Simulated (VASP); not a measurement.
# CuTe (Pmmn) in VASP: notebook, part 2 of 2

VASP 6.6.1.

### 3 Single point, PBEsol (strain -0.0250 x Voigt [0, 0, 1, 0, 0, 0])

INCAR

```
SYSTEM = CuTe
PREC = Accurate ; ENCUT = 520
EDIFF = 1E-7 ; ISMEAR = 0
SIGMA = 0.15 ; LREAL = .FALSE.
LASPH = .TRUE. ; NELM = 100
ALGO = Normal ; ISIF = 2
LWAVE = .FALSE. ; LCHARG = .FALSE.
GGA = PS ; NBANDS = 25
```

KPOINTS

```
regular mesh
0
G
  16 12 8
  0 0 0
```

POSCAR

```
CuTe
1.0
    3.1000000000      0.0000000000      0.0000000000
    0.0000000000      4.0200000000      0.0000000000
    0.0000000000      0.0000000000      6.6885000000
Cu Te
2 2
Direct
    0.0000000000      0.5000000000      0.4490000000
    0.5000000000      0.0000000000      0.5510000000
    0.0000000000      0.0000000000      0.2230000000
    0.5000000000      0.5000000000      0.7770000000
```

Potentials or basis: VASP PAW PBE potentials, release 64 (Cu, Te).

Run with:

```
$ cat potpaw_PBE.64/Cu/POTCAR potpaw_PBE.64/Te/POTCAR > POTCAR
$ mpirun -np 1 vasp_std > vasp.out
```

OUTCAR:

```text
SYSTEM = CuTe
   PREC = Accurate
   ENCUT = 520
   EDIFF = 1E-7
   ISMEAR = 0
   LREAL = .FALSE.
   LASPH = .TRUE.
   NELM = 100
   ISIF = 2
   GGA = PS

 ion  position               nearest neighbor table
   1  0.000  0.500  0.449-   3 2.51   3 2.51   2 2.63   2 2.63   2 2.63   2 2.63   4 2.69   4 2.69

   2  0.500  0.000  0.551-   4 2.51   4 2.51   1 2.63   1 2.63   1 2.63   1 2.63   3 2.69   3 2.69

   3  0.000  0.000  0.223-   1 2.51   1 2.51   2 2.69   2 2.69
   4  0.500  0.500  0.777-   2 2.51   2 2.51   1 2.69   1 2.69

  LATTYP: Found a simple orthorhombic cell.
 ALAT       =     3.1000000000
 B/A-ratio  =     1.2967741935
 C/A-ratio  =     2.1575806452

  Lattice vectors:

 A1 = (   3.1000000000,   0.0000000000,   0.0000000000)
 A2 = (   0.0000000000,   4.0200000000,   0.0000000000)
 A3 = (   0.0000000000,   0.0000000000,   6.6885000000)

Analysis of symmetry for initial positions (statically):
=====================================================================
 Subroutine PRICEL returns:
 Original cell was already a primitive cell.

 Routine SETGRP: Setting up the symmetry group for a
 simple orthorhombic supercell.

 Subroutine GETGRP returns: Found  8 space group operations
[... 168 lines left out ...]
  free energy    TOTEN  =       -15.82080519 eV

  energy without entropy =      -15.80578759  energy(sigma->0) =      -15.81329639

 E-fermi :   7.3071     XC(G=0): -10.6167

 val. band max:        7.3010769926   @ k =   0.1250   0.0833   0.1250
 cond. band min:       7.3117887043   @ k =   0.4375   0.0833   0.3750
 fundamental gap:      0.0107117117
 Fermi energy:         7.3070855541

 k-point     1 :       0.0000    0.0000    0.0000
  band No.  band energies     occupation
      1      -6.3374      2.00000
      2      -5.1118      2.00000
      3       0.3204      2.00000
      4       2.7523      2.00000
      5       2.7587      2.00000
      6       3.6785      2.00000
[... 661 lines left out ...]
     24      14.4565      0.00000
     25      14.5817      0.00000

 [... further k-points ...]
[... 5 lines left out ...]
  --------------------------------------------------------------------------------------
  -------------------------------------------------------------------------------------
  Total        1.5674100      1.8412380      2.7824681      0.0000000      0.0000000      0.0000000
  in kB       30.1284443     35.3919135     53.4840518      0.0000000      0.0000000      0.0000000
  external PRESSURE =      39.6681365 kB  Pullay stress =       0.0000000 kB

 VOLUME and BASIS-vectors are now :
 -----------------------------------------------------------------------------
  energy-cutoff  :      520.00
  volume of cell :       83.35
      direct lattice vectors                 reciprocal lattice vectors
     3.100000000  0.000000000  0.000000000     0.322580645  0.000000000  0.000000000
     0.000000000  4.020000000  0.000000000     0.000000000  0.248756219  0.000000000
     0.000000000  0.000000000  6.688500000     0.000000000  0.000000000  0.149510354

 POSITION                                       TOTAL-FORCE (eV/Angst)
 -----------------------------------------------------------------------------------
      0.00000      2.01000      3.00314         0.000000      0.000000      0.272594
      1.55000      0.00000      3.68536         0.000000      0.000000     -0.272594
      0.00000      0.00000      1.49154         0.000000      0.000000     -0.671606
      1.55000      2.01000      5.19696         0.000000      0.000000      0.671606
 -----------------------------------------------------------------------------------
    total drift:                                0.000000      0.000000      0.000000

  FREE ENERGIE OF THE ION-ELECTRON SYSTEM (eV)
  ---------------------------------------------------
  free  energy   TOTEN  =       -15.8208051922 eV

  energy  without entropy=      -15.8057875869  energy(sigma->0) =      -15.81329639
```

OSZICAR:

```text
N       E                     dE             d eps       ncg     rms          rms(c)
DAV:   1     0.235904088126E+03    0.23590E+03   -0.14266E+04 15750   0.159E+03
DAV:   2     0.474065699937E+00   -0.23543E+03   -0.22332E+03 15800   0.313E+02
DAV:   3    -0.171805221553E+02   -0.17655E+02   -0.16952E+02 20523   0.109E+02
DAV:   4    -0.178466442808E+02   -0.66612E+00   -0.66404E+00 21281   0.184E+01
[... 11 lines left out ...]
DAV:  16    -0.158208092232E+02    0.48392E-05   -0.26882E-06 18901   0.802E-03    0.133E-01
DAV:  17    -0.158208077698E+02    0.14533E-05   -0.55736E-07 21791   0.813E-03    0.112E-01
DAV:  18    -0.158208064928E+02    0.12771E-05   -0.55896E-07 18028   0.392E-03    0.803E-02
DAV:  19    -0.158208052269E+02    0.12658E-05   -0.20701E-06 16183   0.577E-03    0.270E-02
DAV:  20    -0.158208051922E+02    0.34663E-07   -0.23163E-07 17493   0.391E-03
   1 F= -.15820805E+02 E0= -.15813296E+02  d E =-.150176E-01
```

stdout:

```text
POSCAR found type information on POSCAR CuTe
 POSCAR found :  2 types and       4 ions
 scaLAPACK will be used
 -----------------------------------------------------------------------------
|                                                                             |
|                                                                             |
|     You enforced a specific xc type in the INCAR file but a different       |
|     I HOPE YOU KNOW WHAT YOU ARE DOING!                                     |
|                                                                             |
 -----------------------------------------------------------------------------

 LDA part: xc-table for (Slater+PW92), standard interpolation
 POSCAR, INCAR and KPOINTS ok, starting setup
 FFT: planning ... GRIDC
 FFT: planning ... GRID_SOFT
 FFT: planning ... GRID
 WAVECAR not read
 entering main loop
```

Run time: 20 min. Hardware: 1 thread of Intel Xeon 8259CL, shared host; peak memory 0.63 GiB.

Results:

```yaml
Free_energy: -15.8208 eV
Pressure: 4.0 GPa
Largest_force: 0.672 eV/Å
Band_gap_on_the_k_mesh: zero (bands 17 and 18 overlap by 5.00 eV)
```

Forces on the atoms (eV/Å):
```
Cu   0.000  0.000  0.273
Cu   0.000  0.000 -0.273
Te   0.000  0.000 -0.672
Te   0.000  0.000  0.672
```

Caveat: the cell differs from its parent crystal (strain -0.0250 x Voigt [0, 0, 1, 0, 0, 0]); the cell stands under pressure; the PAW data sets were made with another functional, which shifts forces and pressure a little; spin-orbit coupling is left out, which moves the levels of the heavy elements; this functional lacks dispersion, which binds layers or chains, so the pressure and a relaxed spacing across them are unreliable.
